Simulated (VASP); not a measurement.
# Be5Au (F-43m) in VASP: a series of runs, part 2 of 2

VASP 6.6.1.

### Step 3. Single point, r2SCAN

This run uses another cell than the first one, of 7.80 Å³/atom.

POSCAR

```
Be5Au
1.0
    0.0000000000      2.8608285529      2.8608285529
    2.8608285529      0.0000000000      2.8608285529
    2.8608285529      2.8608285529      0.0000000000
Be Au
5 1
Direct
    0.3756183312      0.8731450065      0.3756183312
    0.3756183312      0.3756183312      0.8731450065
    0.3756183312      0.3756183312      0.3756183312
    0.8731450065      0.3756183312      0.3756183312
    0.7500000000      0.7500000000      0.7500000000
    0.0000000000      0.0000000000      0.0000000000
```

INCAR.step1

```
SYSTEM = Be5Au
  ALGO = Normal
  EDIFF = 1E-4
  ENCUT = 520
  GGA = PE
  ISMEAR = 0
  LASPH = .True.
  LCHARG = .False.
  LREAL = .False.
  LWAVE = .True.
  NBANDS = 20
  NELM = 100
  PREC = Accurate
  SIGMA = 0.1
```

INCAR.step2

```
SYSTEM = Be5Au
  ALGO = Normal
  EDIFF = 1E-6
  ENCUT = 520
  ISIF = 2
  ISMEAR = 0
  ISTART = 1
  LASPH = .True.
  LCHARG = .False.
  LMIXTAU = .True.
  LREAL = .False.
  LWAVE = .False.
  METAGGA = R2SCAN
  NBANDS = 20
  NELM = 100
  PREC = Accurate
  SIGMA = 0.1
```

KPOINTS

```
k-points
0
Gamma
  12 12 12
  0 0 0
```

Potentials or basis: VASP PAW PBE potentials, release 64 (Be, Au).

Started as:

```
cat potpaw_PBE.64/Be/POTCAR potpaw_PBE.64/Au/POTCAR > POTCAR
cp INCAR.step1 INCAR
mpirun -np 1 vasp_std > vasp.out
cp INCAR.step2 INCAR
mpirun -np 1 vasp_std > vasp.out
```

OUTCAR:

```text
SYSTEM = Be5Au
   EDIFF = 1E-6
   ENCUT = 520
   ISIF = 2
   ISMEAR = 0
   ISTART = 1
   LASPH = .True.
   LREAL = .False.
   METAGGA = R2SCAN
   NELM = 100
   PREC = Accurate

 ion  position               nearest neighbor table
   1  0.376  0.873  0.376-   2 2.01   3 2.01   4 2.01   2 2.03   3 2.03   4 2.03   5 2.37   5 2.37
                             5 2.37   6 2.37   6 2.37   6 2.37
   2  0.376  0.376  0.873-   1 2.01   3 2.01   4 2.01   3 2.03   1 2.03   4 2.03   5 2.37   5 2.37
                             5 2.37   6 2.37   6 2.37   6 2.37
   3  0.376  0.376  0.376-   1 2.01   2 2.01   4 2.01   2 2.03   1 2.03   4 2.03   5 2.37   5 2.37
                             5 2.37   6 2.37   6 2.37   6 2.37
   4  0.873  0.376  0.376-   1 2.01   2 2.01   3 2.01   3 2.03   2 2.03   1 2.03   5 2.37   5 2.37
                             5 2.37   6 2.37   6 2.37   6 2.37
   5  0.750  0.750  0.750-   1 2.37   2 2.37   4 2.37   3 2.37   3 2.37   3 2.37   4 2.37   2 2.37
                             1 2.37   2 2.37   1 2.37   4 2.37   6 2.48   6 2.48   6 2.48   6 2.48
   6  0.000  0.000  0.000-   1 2.37   4 2.37   2 2.37   4 2.37   1 2.37   2 2.37   3 2.37   3 2.37
                             3 2.37   1 2.37   2 2.37   4 2.37   5 2.48   5 2.48   5 2.48   5 2.48

  LATTYP: Found a face centered cubic cell.
[... 197 lines left out ...]
 k-point     1 :       0.0000    0.0000    0.0000
  band No.  band energies     occupation
      1      -3.1703      2.00000
      2       1.7707      2.00000
      3       1.7707      2.00000
      4       1.7707      2.00000
      5       2.4318      2.00000
      6       2.4318      2.00000
[... 541 lines left out ...]
     19      21.5957      0.00000
     20      22.3833      0.00000

 [... further k-points ...]

------------------------ aborting loop because EDIFF is reached ----------------------------------------

  FORCE on cell =-STRESS in cart. coord.  units (eV):
  Direction    XX          YY          ZZ          XY          YZ          ZX
  --------------------------------------------------------------------------------------
  -------------------------------------------------------------------------------------
  Total       11.8105047     11.8105047     11.8105047      0.0000000     -0.0000000     -0.0000000
  in kB      404.0857612    404.0857612    404.0857612      0.0000000     -0.0000000     -0.0000000
  external PRESSURE =     404.0857612 kB  Pullay stress =       0.0000000 kB

 VOLUME and BASIS-vectors are now :
 -----------------------------------------------------------------------------
  energy-cutoff  :      520.00
  volume of cell :       46.83
      direct lattice vectors                 reciprocal lattice vectors
     0.000000000  2.860828553  2.860828553    -0.174774542  0.174774542  0.174774542
     2.860828553  0.000000000  2.860828553     0.174774542 -0.174774542  0.174774542
     2.860828553  2.860828553  0.000000000     0.174774542  0.174774542 -0.174774542

 POSITION                                       TOTAL-FORCE (eV/Angst)
 -----------------------------------------------------------------------------------
      3.57250      2.14916      3.57250        -0.003576      0.003576     -0.003576
      3.57250      3.57250      2.14916        -0.003576     -0.003576      0.003576
      2.14916      2.14916      2.14916         0.003576      0.003576      0.003576
      2.14916      3.57250      3.57250         0.003576     -0.003576     -0.003576
      4.29124      4.29124      4.29124        -0.000000     -0.000000     -0.000000
      0.00000      0.00000      0.00000        -0.000000     -0.000000     -0.000000
 -----------------------------------------------------------------------------------
    total drift:                                0.000000      0.000000     -0.000000

  FREE ENERGIE OF THE ION-ELECTRON SYSTEM (eV)
  ---------------------------------------------------
  free  energy   TOTEN  =       -71.7912391914 eV

  energy  without entropy=      -71.7868909961  energy(sigma->0) =      -71.78906509
```

OSZICAR.step1:

```text
N       E                     dE             d eps       ncg     rms          rms(c)
DAV:   1     0.692487554948E+02    0.69249E+02   -0.92522E+03  2928   0.928E+02
DAV:   2    -0.255091884916E+02   -0.94758E+02   -0.90475E+02  3196   0.212E+02
DAV:   3    -0.284713613438E+02   -0.29622E+01   -0.29261E+01  4032   0.362E+01
DAV:   4    -0.284923051200E+02   -0.20944E-01   -0.20920E-01  3344   0.300E+00
DAV:   5    -0.284925023332E+02   -0.19721E-03   -0.19721E-03  3780   0.334E-01    0.211E+01
DAV:   6    -0.222247532099E+02    0.62677E+01   -0.32508E+01  2984   0.512E+01    0.153E+01
DAV:   7    -0.215794666688E+02    0.64529E+00   -0.27992E+00  3320   0.166E+01    0.409E+00
DAV:   8    -0.215070859704E+02    0.72381E-01   -0.15747E-01  3512   0.312E+00    0.127E+00
DAV:   9    -0.214895261792E+02    0.17560E-01   -0.99639E-03  3360   0.110E+00    0.401E-01
DAV:  10    -0.214882632189E+02    0.12630E-02   -0.14879E-03  3584   0.325E-01    0.700E-02
DAV:  11    -0.214882462445E+02    0.16974E-04   -0.59341E-05  1904   0.561E-02
   1 F= -.21488246E+02 E0= -.21485927E+02  d E =-.463762E-02
```

Run time: 90 s. Hardware: 1 thread of Intel Xeon 6975P-C (Granite Rapids), shared host; peak memory 0.21 GiB.

What came out:

```yaml
Free_energy: -71.7912 eV
Pressure: 40.4 GPa
Largest_force: 0.006 eV/Å
Band_gap_on_the_k_mesh: zero (an odd number of electrons rules out a gap without spin polarisation)
```

Forces in eV/Å, atoms in the order of the input:
```
Be  -0.004  0.004 -0.004
Be  -0.004 -0.004  0.004
Be   0.004  0.004  0.004
Be   0.004 -0.004 -0.004
Be   0.000  0.000  0.000
Au   0.000  0.000  0.000
```

Levels at points of the mesh, in eV from the Fermi level:
```
           k point  band 6  band 7  band 8  band 9  band 10  band 11  band 12  band 13  band 14  band 15
(0.00, 0.00, 0.00)   -8.57   -5.40   -1.78   -1.78    -1.78     2.17     2.17     2.17     2.31     4.61
(0.50, 0.00, 0.00)   -7.91   -7.80   -4.62   -3.45    -3.45     1.22     1.22     2.62     5.01     6.39
(0.50, 0.50, 0.00)   -7.69   -7.69   -6.07   -6.07    -4.00    -1.56     4.69     5.91     5.91     7.36
```

Caveat: the cell stands under pressure; the PAW data sets were made with another functional, which shifts forces and pressure a little; spin-orbit coupling is left out, which moves the levels of the heavy elements.

### Step 4. Relaxation of cell and atoms, r2SCAN, target pressure 20 GPa, at which the enthalpy is minimised

This run uses another cell than the first one, of 8.44 Å³/atom.

POSCAR

```
Be5Au
1.0
    0.0000000000      2.9358978250      2.9358978250
    2.9358978250      0.0000000000      2.9358978250
    2.9358978250      2.9358978250      0.0000000000
Be Au
5 1
Direct
    0.3753512312      0.8739463065      0.3753512312
    0.3753512312      0.3753512312      0.8739463065
    0.3753512312      0.3753512312      0.3753512312
    0.8739463065      0.3753512312      0.3753512312
    0.7500000000      0.7500000000      0.7500000000
    0.0000000000      0.0000000000      0.0000000000
```

INCAR.step1

```
SYSTEM = Be5Au
PREC = Accurate ; ENCUT = 600
ISMEAR = 0 ; SIGMA = 0.1
LREAL = .FALSE. ; LASPH = .TRUE.
NELM = 60 ; GGA = PE
ALGO = Normal ; EDIFF = 1E-4
LWAVE = .TRUE. ; LCHARG = .FALSE.
```

INCAR.step2

```
SYSTEM = Be5Au
PREC = Accurate ; ENCUT = 600
EDIFF = 1E-7 ; ISMEAR = 0
SIGMA = 0.1 ; LREAL = .FALSE.
LASPH = .TRUE. ; NELM = 60
ALGO = Normal ; ISIF = 3
LWAVE = .FALSE. ; LCHARG = .FALSE.
METAGGA = R2SCAN ; LMIXTAU = .TRUE.
IBRION = 2 ; NSW = 70
EDIFFG = -0.008 ; PSTRESS = 200.0
ISTART = 1
```

KPOINTS

```
regular mesh
0
G
  10 10 10
  0 0 0
```

Potentials or basis: VASP PAW PBE potentials, release 64 (Be, Au).

Started as:

```
cat potpaw_PBE.64/Be/POTCAR potpaw_PBE.64/Au/POTCAR > POTCAR
cp INCAR.step1 INCAR
mpirun -np 1 vasp_std > vasp.out
cp INCAR.step2 INCAR
mpirun -np 1 vasp_std > vasp.out
```

OUTCAR:

```text
SYSTEM = Be5Au
   PREC = Accurate
   ENCUT = 600
   EDIFF = 1E-7
   ISMEAR = 0
   LREAL = .FALSE.
   LASPH = .TRUE.
   NELM = 60
   ISIF = 3
   METAGGA = R2SCAN
   IBRION = 2
   NSW = 70
   EDIFFG = -0.008
   PSTRESS = 200.0
   ISTART = 1

 ion  position               nearest neighbor table
   1  0.375  0.874  0.375-   2 2.07   3 2.07   4 2.07   2 2.08   3 2.08   4 2.08   6 2.43   6 2.43
                             6 2.43
   2  0.375  0.375  0.874-   1 2.07   3 2.07   4 2.07   3 2.08   1 2.08   4 2.08   6 2.43   6 2.43
                             6 2.43
   3  0.375  0.375  0.375-   1 2.07   2 2.07   4 2.07   2 2.08   1 2.08   4 2.08   6 2.43   6 2.43
                             6 2.43
   4  0.874  0.375  0.375-   1 2.07   2 2.07   3 2.07   3 2.08   2 2.08   1 2.08   6 2.43   6 2.43
                             6 2.43
   5  0.750  0.750  0.750-   6 2.54   6 2.54   6 2.54   6 2.54
   6  0.000  0.000  0.000-   1 2.43   4 2.43   2 2.43   4 2.43   1 2.43   2 2.43   3 2.43   3 2.43
                             3 2.43   1 2.43   2 2.43   4 2.43   5 2.54   5 2.54   5 2.54   5 2.54

  LATTYP: Found a face centered cubic cell.
 ALAT       =     5.8717956500

  Lattice vectors:

 A1 = (   0.0000000000,   2.9358978250,   2.9358978250)
 A2 = (   2.9358978250,   0.0000000000,   2.9358978250)
 A3 = (   2.9358978250,   2.9358978250,   0.0000000000)

Analysis of symmetry for initial positions (statically):
=====================================================================
 Subroutine PRICEL returns:
 Original cell was already a primitive cell.

 Routine SETGRP: Setting up the symmetry group for a
 face centered cubic supercell.

 Subroutine GETGRP returns: Found 24 space group operations
 (whereof 24 operations were pure point group operations)
 out of a pool of 48 trial point group operations.

The static configuration has the point symmetry T_d .

Analysis of symmetry for dynamics (positions and initial velocities):
=====================================================================
[... 159 lines left out ...]

 number of electron      20.9999999 magnetization

 Free energy of the ion-electron system (eV)
  ---------------------------------------------------
  ext. energy  EPLUGINS =         0.00000000
  ---------------------------------------------------
  free energy    TOTEN  =       -72.49106172 eV

  energy without entropy =      -72.48482721  energy(sigma->0) =      -72.48794447

------------------------ aborting loop because EDIFF is reached ----------------------------------------

  FORCE on cell =-STRESS in cart. coord.  units (eV):
  Direction    XX          YY          ZZ          XY          YZ          ZX
  --------------------------------------------------------------------------------------
  -------------------------------------------------------------------------------------
  Total        6.5295721      6.5295721      6.5295721      0.0000000      0.0000000     -0.0000000
  in kB      206.7009612    206.7009612    206.7009612      0.0000000      0.0000000     -0.0000000
  external PRESSURE =       6.7009612 kB  Pullay stress =     200.0000000 kB
[... 71 lines left out ...]
--------------------------------------- Ionic step        3  -------------------------------------------

 number of electron      20.9999999 magnetization

 Free energy of the ion-electron system (eV)
  ---------------------------------------------------
  ext. energy  EPLUGINS =         0.00000000
  ---------------------------------------------------
  free energy    TOTEN  =       -72.51085582 eV

  energy without entropy =      -72.50464024  energy(sigma->0) =      -72.50774803

 E-fermi :  10.0337     XC(G=0): -12.6096

 val. band max:        9.8439103009   @ k =   0.4000   0.2000   0.1000
 cond. band min:      10.0534000107   @ k =   0.3000   0.1000   0.0000
 fundamental gap:      0.2094897098
 Fermi energy:        10.0337235607

 k-point     1 :       0.0000    0.0000    0.0000
  band No.  band energies     occupation
      1      -3.5325      2.00000
      2       1.3500      2.00000
      3       1.3500      2.00000
      4       1.3500      2.00000
      5       1.9435      2.00000
      6       1.9435      2.00000
      7       4.9366      2.00000
      8       8.3057      2.00000
      9       8.3057      2.00000
     10       8.3057      2.00000
     11      11.9556      0.00000
     12      11.9995      0.00000
     13      11.9995      0.00000
     14      11.9995      0.00000
[... 377 lines left out ...]
      1      -1.5957      2.00000
      2       0.6851      2.00000
      3       1.0332      2.00000
      4       2.0801      2.00000
      5       2.2992      2.00000
      6       2.4675      2.00000
      7       3.7017      2.00000
      8       5.1211      2.00000
      9       5.2045      2.00000
     10       6.0805      2.00000
     11       8.7518      2.00000
     12      13.9103      0.00000
     13      14.6191      0.00000
     14      15.6546      0.00000

 [... further k-points ...]

------------------------ aborting loop because EDIFF is reached ----------------------------------------

  FORCE on cell =-STRESS in cart. coord.  units (eV):
  Direction    XX          YY          ZZ          XY          YZ          ZX
  --------------------------------------------------------------------------------------
  -------------------------------------------------------------------------------------
  Total        6.3327661      6.3327661      6.3327661      0.0000000      0.0000000      0.0000000
  in kB      199.8582018    199.8582018    199.8582018      0.0000000      0.0000000      0.0000000
  external PRESSURE =      -0.1417982 kB  Pullay stress =     200.0000000 kB
[... 25 lines left out ...]
  energy  without entropy=      -72.5046402377  energy(sigma->0) =      -72.50774803

  enthalpy is  TOTEN    =       -66.1735966960 eV   P V=        6.3372591207

 reached required accuracy - stopping structural energy minimisation
```

OUTCAR.step1:

```text
SYSTEM = Be5Au
   PREC = Accurate
   ENCUT = 600
   ISMEAR = 0
   LREAL = .FALSE.
   LASPH = .TRUE.
[... 650 lines left out ...]
      2.20399      3.66781      3.66781         0.034045     -0.034045     -0.034045
      4.40385      4.40385      4.40385         0.000000      0.000000      0.000000
      0.00000      0.00000      0.00000         0.000000      0.000000      0.000000
 -----------------------------------------------------------------------------------
    total drift:                               -0.000000     -0.000000      0.000000

  FREE ENERGIE OF THE ION-ELECTRON SYSTEM (eV)
  ---------------------------------------------------
  free  energy   TOTEN  =       -22.2032574872 eV

  energy  without entropy=      -22.1967825961  energy(sigma->0) =      -22.20002004
```

OSZICAR.step1:

```text
N       E                     dE             d eps       ncg     rms          rms(c)
DAV:   1     0.840054689028E+02    0.84005E+02   -0.10369E+04  1324   0.149E+03
DAV:   2    -0.234581175873E+02   -0.10746E+03   -0.10513E+03  1508   0.281E+02
DAV:   3    -0.283795473392E+02   -0.49214E+01   -0.48032E+01  1864   0.613E+01
DAV:   4    -0.284283648668E+02   -0.48818E-01   -0.48784E-01  1544   0.653E+00
DAV:   5    -0.284290413775E+02   -0.67651E-03   -0.67641E-03  1860   0.731E-01    0.185E+01
DAV:   6    -0.229030682259E+02    0.55260E+01   -0.52303E+01  1376   0.705E+01    0.145E+01
DAV:   7    -0.222787051525E+02    0.62436E+00   -0.45013E+00  1490   0.245E+01    0.385E+00
DAV:   8    -0.222210964688E+02    0.57609E-01   -0.30312E-01  1664   0.517E+00    0.106E+00
DAV:   9    -0.222049655128E+02    0.16131E-01   -0.19465E-02  1694   0.180E+00    0.436E-01
DAV:  10    -0.222032707903E+02    0.16947E-02   -0.27073E-03  1616   0.505E-01    0.628E-02
DAV:  11    -0.222032574872E+02    0.13303E-04   -0.12368E-04  1126   0.981E-02
   1 F= -.22203257E+02 E0= -.22200020E+02  d E =-.647489E-02
```

It took 2.8 min on 1 thread of Intel Xeon 6975P-C (Granite Rapids), shared host; peak memory 0.24 GiB.

Results:

| Property | Result |
| --- | --- |
| Free energy | -72.5109 eV |
| Relaxed volume | 8.46 Å³/atom |
| Relaxed cell | a = 4.156 Å, b = 4.156 Å, c = 4.156 Å, α = 60.00°, β = 60.00°, γ = 60.00° |
| Space group after relaxing (to 0.1 Å) | F-43m (No. 216) |
| Energy change on relaxing (the run minimises the enthalpy) | -3.3 meV/atom |
| Ionic steps | 3 |
| Pressure after relaxing | 20.0 GPa |
| Largest force after relaxing | 0.004 eV/Å |
| Band gap on the k mesh | zero (an odd number of electrons rules out a gap without spin polarisation) |

Forces on the atoms (eV/Å):
```
Be  -0.002  0.002 -0.002
Be  -0.002 -0.002  0.002
Be   0.002  0.002  0.002
Be   0.002 -0.002 -0.002
Be   0.000  0.000  0.000
Au   0.000  0.000  0.000
```

The path:
| step | energy change (eV) | largest force (eV/Å) | pressure (GPa) | volume (Å³) |
| --- | --- | --- | --- | --- |
| 1 | 0.0000 | 0.0428 | 20.67 | 50.61 |
| 2 | -0.0326 | 0.0215 | 19.53 | 50.87 |
| 3 | -0.0198 | 0.0040 | 19.99 | 50.77 |

Final structure:
```cif
data_structure
_symmetry_space_group_name_H-M 'P 1'
_symmetry_Int_Tables_number 1
_cell_length_a 4.1562
_cell_length_b 4.1562
_cell_length_c 4.1562
_cell_angle_alpha 60.000
_cell_angle_beta 60.000
_cell_angle_gamma 60.000
_cell_volume 50.77
loop_
_atom_site_label
_atom_site_type_symbol
_atom_site_fract_x
_atom_site_fract_y
_atom_site_fract_z
_atom_site_occupancy
Be1 Be 0.37547 0.87358 0.37547 1
Be2 Be 0.37547 0.37547 0.87358 1
Be3 Be 0.37547 0.37547 0.37547 1
Be4 Be 0.87358 0.37547 0.37547 1
Be5 Be 0.75000 0.75000 0.75000 1
Au1 Au 0.00000 0.00000 0.00000 1
```

Levels at points of the mesh, in eV from the Fermi level:
| k point | band 6 | band 7 | band 8 | band 9 | band 10 | band 11 | band 12 | band 13 | band 14 |
| --- | --- | --- | --- | --- | --- | --- | --- | --- | --- |
| (0.00, 0.00, 0.00) | -8.09 | -5.10 | -1.73 | -1.73 | -1.73 | 1.92 | 1.97 | 1.97 | 1.97 |
| (0.50, 0.00, 0.00) | -7.51 | -7.42 | -4.42 | -3.24 | -3.24 | 0.98 | 0.98 | 2.21 | 4.71 |
| (0.50, 0.50, 0.00) | -7.32 | -7.32 | -5.76 | -5.76 | -3.96 | -1.70 | 4.61 | 5.67 | 5.67 |

Caveat: the cell is relaxed towards a set pressure, so the run minimises the enthalpy, not the energy; the PAW data sets were made with another functional, which shifts forces and pressure a little; spin-orbit coupling is left out, which moves the levels of the heavy elements. Zero-point motion and thermal expansion aren't in these numbers.

### Step 5. The runs side by side

| task | cell | k mesh | cutoff (eV) | gap on the mesh (eV) | pressure (GPa) |
| --- | --- | --- | --- | --- | --- |
| single point | a = 4.333 Å, angles 60.0°, 6 atoms | 10 × 10 × 10 | 520 | none | -2.0 |
| single point | a = 4.046 Å, angles 60.0°, 6 atoms | 12 × 12 × 12 | 520 | none | 40.4 |
| relaxation of cell and atoms | relaxed to 20 GPa from a = 4.152 Å, angles 60.0°, 6 atoms | 10 × 10 × 10 | 600 | none | 20.0 |

Alike in all rows: level r2SCAN; potentials or basis VASP PAW PBE potentials, release 64 (Be, Au); no spin polarisation; smearing gaussian 0.1 eV.

Caveats: the PAW data sets were made with another functional, which shifts forces and pressure a little; spin-orbit coupling is left out, which moves the levels of the heavy elements; the cell stands under pressure (at least some runs); the cell is relaxed towards a set pressure, so the run minimises the enthalpy, not the energy (at least some runs).

Total energies depend on the potentials used, so only differences within one code and one set of settings carry meaning.
